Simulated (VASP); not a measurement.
# ZrIn (R-3m) in VASP: single point with PBEsol

Aim: the single point of ZrIn with PBEsol.

Program: VASP 6.6.1. These are calculated values, not measurements. Logs are shortened: lines on timing, memory, paths and dates and some standing lists are left out, and cuts for length are marked.

## 1. The cell of the first run

Symmetry: R-3m, No. 166, trigonal system. Conventional cell: a = 3.178 Å, b = 3.178 Å, c = 15.172 Å, α = 90.00°, β = 90.00°, γ = 120.00°. Within 4.1 Å of Zr (site symmetry -3m) lie 6 In at 3.12 Å and 6 Zr at 3.18 Å. Within 4.1 Å of In (site symmetry -3m) lie 6 Zr at 3.12 Å and 6 In at 3.18 Å.

## 2. Single point, PBEsol

The input, INCAR:

```
PREC = Accurate
ENCUT = 520
EDIFF = 1E-7
ISMEAR = 0
SIGMA = 0.15
LREAL = F
LASPH = T
NELM = 80
ALGO = Fast
ISIF = 2
LWAVE = F
LCHARG = F
GGA = PS
NBANDS = 20
```

The input, KPOINTS:

```
regular mesh
0
Gamma
  18 18 18
```

The input, POSCAR:

```
ZrIn
1.0
    1.5889686337      0.9173914684      5.0573382515
   -1.5889686337      0.9173914684      5.0573382515
    0.0000000000     -1.8347829368      5.0573382515
Zr In
1 1
Direct
    0.5000000000      0.5000000000      0.5000000000
    0.0000000000      0.0000000000      0.0000000000
```

Potentials or basis: VASP PAW PBE potentials, release 64 (Zr_sv, In_d).

On the command line:

```bash
$ cat potpaw_PBE.64/Zr_sv/POTCAR potpaw_PBE.64/In_d/POTCAR > POTCAR
$ mpirun -np 1 vasp_std > vasp.out
```

OUTCAR:

```text
PREC = Accurate
   ENCUT = 520
   EDIFF = 1E-7
   ISMEAR = 0
   LREAL = F
   LASPH = T
   NELM = 80
   ISIF = 2
   GGA = PS

 ion  position               nearest neighbor table
   1  0.500  0.500  0.500-   2 3.12   2 3.12   2 3.12   2 3.12   2 3.12   2 3.12
   2  0.000  0.000  0.000-   1 3.12   1 3.12   1 3.12   1 3.12   1 3.12   1 3.12

  LATTYP: Found a trigonal (rhomboedric) cell.
 ALAT       =     5.3798790521
 COS(alpha) =     0.8255320654

  Lattice vectors:

 A1 = (   1.5889686337,   0.9173914684,   5.0573382515)
 A2 = (  -1.5889686337,   0.9173914684,   5.0573382515)
 A3 = (   0.0000000000,  -1.8347829368,   5.0573382515)

Analysis of symmetry for initial positions (statically):
=====================================================================
 Subroutine PRICEL returns:
 Original cell was already a primitive cell.

 Routine SETGRP: Setting up the symmetry group for a
 trigonal (rhombohedral) supercell.

 Subroutine GETGRP returns: Found 12 space group operations
 (whereof 12 operations were pure point group operations)
 out of a pool of 12 trial point group operations.

The static configuration has the point symmetry D_3d.

Analysis of symmetry for dynamics (positions and initial velocities):
=====================================================================
 Subroutine PRICEL returns:
 Original cell was already a primitive cell.

 Routine SETGRP: Setting up the symmetry group for a
 trigonal (rhombohedral) supercell.

 Subroutine GETGRP returns: Found 12 space group operations
 (whereof 12 operations were pure point group operations)
 out of a pool of 12 trial point group operations.

The dynamic configuration has the point symmetry D_3d.

 Subroutine INISYM returns: Found 12 space group operations
 (whereof 12 operations are pure point group operations),
 and found     1 'primitive' translations

----------------------------------------------------------------------------------------

                                     Primitive cell

  volume of cell :      44.2327

  direct lattice vectors                    reciprocal lattice vectors
     1.588968634  0.917391468  5.057338252     0.314669522  0.181674533  0.065910824
    -1.588968634  0.917391468  5.057338252    -0.314669522  0.181674533  0.065910824
     0.000000000 -1.834782937  5.057338252     0.000000000 -0.363349066  0.065910824

  length of vectors
     5.379879052  5.379879052  5.379879052     0.369278730  0.369278730  0.369278730

  position of ions in fractional coordinates (direct lattice)
     0.500000000  0.500000000  0.500000000
     0.000000000  0.000000000  0.000000000

  ion indices of the primitive-cell ions
   primitive index   ion index
                 1           1
                 2           2

----------------------------------------------------------------------------------------

 KPOINTS: regular mesh

Automatic generation of k-mesh.
 Grid dimensions read from file:
 generate k-points for:   18   18   18

 Generating k-lattice:

  Cartesian coordinates                     Fractional coordinates (reciprocal lattice)
     0.017481640  0.010093030  0.003661712     0.055555556  0.000000000 -0.000000000
    -0.017481640  0.010093030  0.003661712     0.000000000  0.055555556 -0.000000000
     0.000000000 -0.020186059  0.003661712    -0.000000000 -0.000000000  0.055555556

  Length of vectors
     0.020515485  0.020515485  0.020515485

  Shift w.r.t. Gamma in fractional coordinates (k-lattice)
     0.000000000  0.000000000  0.000000000

 Subroutine IBZKPT returns following result:
 ===========================================

 Found    580 irreducible k-points:

 Following reciprocal coordinates:
            Coordinates               Weight
  0.000000  0.000000  0.000000      1.000000
  0.055556  0.000000  0.000000      6.000000
  0.111111  0.000000  0.000000      6.000000
  0.166667  0.000000  0.000000      6.000000
  0.222222 -0.000000  0.000000      6.000000
  0.277778  0.000000  0.000000      6.000000
[... 16 lines left out ...]
 -0.277778  0.055556  0.000000     12.000000
 -0.222222  0.055556  0.000000     12.000000
 [... further k-points ...]
   k-points           NKPTS =    580   k-points in BZ     NKDIM =    580   number of bands    NBANDS=     20
   number of dos      NEDOS =    301   number of ions     NIONS =      2
   total plane-waves  NPLWV =  64000
   dimension x,y,z NGX =    40 NGY =   40 NGZ =   40
   dimension x,y,z NGXF=    80 NGYF=   80 NGZF=   80
   ions per type =               1   1
   NGX,Y,Z   is equivalent  to a cutoff of  12.36, 12.36, 12.36 a.u.
   NGXF,Y,Z  is equivalent  to a cutoff of  24.72, 24.72, 24.72 a.u.
 SYSTEM =  unknown system
   PREC   = accura    normal or accurate (medium, high low for compatibility)
   ISTART =      0    job   : 0-new  1-cont  2-samecut
   ICHARG =      2    charge: 1-file 2-atom 10-const
   ISPIN  =      1    spin polarized calculation?
   LNONCOLLINEAR =      F non collinear calculations
   LSORBIT =      F    spin-orbit coupling
   LASPH  =      T    aspherical Exc in radial PAW
   ENCUT  =  520.0 eV  38.22 Ry    6.18 a.u.  10.00 10.00 10.00*2*pi/ulx,y,z
   NELM   =     80;   NELMIN=  2; NELMDL= -5     # of ELM steps
   EDIFF  = 0.1E-06   stopping-criterion for ELM
   LREAL  =      F    real-space projection
   EDIFFG = 0.1E-05   stopping-criterion for IOM
   NSW    =      0    number of steps for IOM
   IBRION =     -1    ionic relax: 0-MD 1-quasi-New 2-CG
   NFREE  =      0    steps in history (QN), initial steepest desc. (CG)
   ISIF   =      2    stress and relaxation
   ISYM   =      2    0-nonsym 1-usesym 2-fastsym
   POTIM  = 0.5000    time-step for ionic-motion
   TEBEG  =    0.0;   TEEND  =   0.0 temperature during run
   PSTRESS=    0.0 pullay stress
   NELECT =      25.0000    total number of electrons
   NUPDOWN=      -1.0000    fix difference up-down
   EMIN   =  10.00;   EMAX   =-10.00  energy-range for DOS
   EFERMI =   0.00;   METHOD = LEGACY
   ISMEAR =     0;   SIGMA  =   0.15  broadening in eV -4-tet -1-fermi 0-gaus
   EFERMI_NEDOS =   21; number of points for ismear=-14 and -15
   IALGO  =     68    algorithm
   IMIX   =      4    mixing-type and parameters
     AMIX     =   0.40;   BMIX     =  1.00
     AMIX_MAG =   1.60;   BMIX_MAG =  1.00
  volume/ion in A,a.u.               =      22.12       149.25
  Fermi-wavevector in a.u.,A,eV,Ry     =   1.353548  2.557835 24.927137  1.832093
  Thomas-Fermi vector in A             =   2.480794
   LORBIT       =      0    0 simple, 1 ext, 2 COOP (PROOUT), +10 PAW based schemes
   GGA     = PS    functional components
   LHFCALC =     F    Hartree Fock is set to
   AEXX    =    0.0000 exact exchange contribution
   IVDW    =     0    specifies the selected vdW correction
   LEPSILON=     F    determine dielectric tensor
   LRPA    =     F    only Hartree local field effects (RPA)
 non-spin polarized calculation
 RMM-DIIS sequential band-by-band and
 Gauss-broadening in eV      SIGMA  =   0.15
  energy-cutoff  :      520.00
  volume of cell :       44.23
 maximum number of plane-waves:      1205
   NGX = 19   NGY = 19   NGZ = 19

 number of electron      25.0000001 magnetization

 Free energy of the ion-electron system (eV)
  ---------------------------------------------------
  ext. energy  EPLUGINS =         0.00000000
  ---------------------------------------------------
  free energy    TOTEN  =       -12.51142343 eV

  energy without entropy =      -12.49312276  energy(sigma->0) =      -12.50227310

 E-fermi :   9.2180     XC(G=0): -11.3460

 val. band max:        9.2077404378   @ k =   0.3889   0.0556   0.0556
 cond. band min:       9.2187115709   @ k =  -0.3889   0.3333   0.2222
 fundamental gap:      0.0109711331
 Fermi energy:         9.2179831409

 k-point     1 :       0.0000    0.0000    0.0000
  band No.  band energies     occupation
      1     -39.4434      2.00000
      2     -17.6361      2.00000
      3     -17.0451      2.00000
      4     -17.0451      2.00000
      5      -5.1176      2.00000
      6      -5.1087      2.00000
[... 12 lines left out ...]
     19      19.6797      0.00000
     20      19.6797      0.00000

 k-point     2 :       0.0556    0.0000    0.0000
  band No.  band energies     occupation
      1     -39.4403      2.00000
      2     -17.6323      2.00000
      3     -17.0705      2.00000
      4     -17.0508      2.00000
      5      -5.1166      2.00000
      6      -5.1034      2.00000
[... 12 lines left out ...]
     19      19.6101      0.00000
     20      19.8395      0.00000

 k-point     3 :       0.1111    0.0000    0.0000
  band No.  band energies     occupation
      1     -39.4314      2.00000
      2     -17.6216      2.00000
      3     -17.1432      2.00000
      4     -17.0672      2.00000
      5      -5.1335      2.00000
      6      -5.0691      2.00000
[... 12 lines left out ...]
     19      19.4135      0.00000
     20      20.1013      0.00000

 k-point     4 :       0.1667    0.0000    0.0000
  band No.  band energies     occupation
      1     -39.4177      2.00000
      2     -17.6052      2.00000
      3     -17.2531      2.00000
      4     -17.0923      2.00000
      5      -5.1602      2.00000
      6      -5.0165      2.00000
[... 12 lines left out ...]
     19      19.1249      0.00000
     20      19.9340      0.00000

 k-point     5 :       0.2222   -0.0000    0.0000
  band No.  band energies     occupation
      1     -39.4009      2.00000
      2     -17.5849      2.00000
      3     -17.3855      2.00000
      4     -17.1228      2.00000
      5      -5.1932      2.00000
      6      -4.9538      2.00000
[... 12 lines left out ...]
     19      18.7919      0.00000
     20      19.4865      0.00000
[... 353 lines left out ...]
      6      -5.0300      2.00000
[... 12 lines left out ...]
     19      16.9868      0.00000
     20      17.9556      0.00000

 k-point    22 :      -0.3333    0.0556    0.0000
  band No.  band energies     occupation
      1     -39.3574      2.00000
      2     -17.7029      2.00000
      3     -17.5320      2.00000
      4     -17.2120      2.00000
      5      -5.2631      2.00000
      6      -5.0029      2.00000
[... 12 lines left out ...]
     19      17.1533      0.00000
     20      18.6476      0.00000

 k-point    23 :      -0.2778    0.0556    0.0000
  band No.  band energies     occupation
      1     -39.3728      2.00000
      2     -17.5904      2.00000
      3     -17.5506      2.00000
      4     -17.1825      2.00000
      5      -5.2334      2.00000
      6      -4.9662      2.00000
[... 12 lines left out ...]
     19      17.4160      0.00000
     20      19.3856      0.00000

 k-point    24 :      -0.2222    0.0556    0.0000
  band No.  band energies     occupation
      1     -39.3903      2.00000
      2     -17.5718      2.00000
      3     -17.4601      2.00000
      4     -17.1488      2.00000
      5      -5.1997      2.00000
      6      -4.9539      2.00000
[... 12 lines left out ...]
     19      17.7610      0.00000
     20      20.0121      0.00000

 [... further k-points ...]
[... 5 lines left out ...]
  --------------------------------------------------------------------------------------
  -------------------------------------------------------------------------------------
  Total        0.0092769      0.0092769     -0.0141742      0.0000000      0.0000000     -0.0000000
  in kB        0.3360252      0.3360252     -0.5134123      0.0000000      0.0000000     -0.0000000
  external PRESSURE =       0.0528794 kB  Pullay stress =       0.0000000 kB

 VOLUME and BASIS-vectors are now :
 -----------------------------------------------------------------------------
  energy-cutoff  :      520.00
  volume of cell :       44.23
      direct lattice vectors                 reciprocal lattice vectors
     1.588968634  0.917391468  5.057338252     0.314669522  0.181674533  0.065910824
    -1.588968634  0.917391468  5.057338252    -0.314669522  0.181674533  0.065910824
     0.000000000 -1.834782937  5.057338252     0.000000000 -0.363349066  0.065910824

 POSITION                                       TOTAL-FORCE (eV/Angst)
 -----------------------------------------------------------------------------------
      0.00000      0.00000      7.58601         0.000000     -0.000000      0.000000
      0.00000      0.00000      0.00000        -0.000000      0.000000     -0.000000
 -----------------------------------------------------------------------------------
    total drift:                               -0.000000     -0.000000     -0.000000

  FREE ENERGIE OF THE ION-ELECTRON SYSTEM (eV)
  ---------------------------------------------------
  free  energy   TOTEN  =       -12.5114234273 eV

  energy  without entropy=      -12.4931227636  energy(sigma->0) =      -12.50227310
```

Wall time 36 min (1 thread of Intel Xeon Platinum 8375C at 2.90GHz (Ice Lake), shared host); peak memory 0.67 GiB.

What came out:

| Quantity | Value |
| --- | --- |
| Free energy | -12.5114 eV |
| Pressure | 0.0 GPa |
| Band gap on the k mesh | zero (an odd number of electrons rules out a gap without spin polarisation) |

Stress tensor (GPa, compression positive):
```
 0.03  0.00  0.00
 0.00  0.03  0.00
 0.00  0.00 -0.05
```

Caveat: the PAW data sets were made with another functional, which shifts forces and pressure a little; spin-orbit coupling is left out, which moves the levels of the heavy elements.
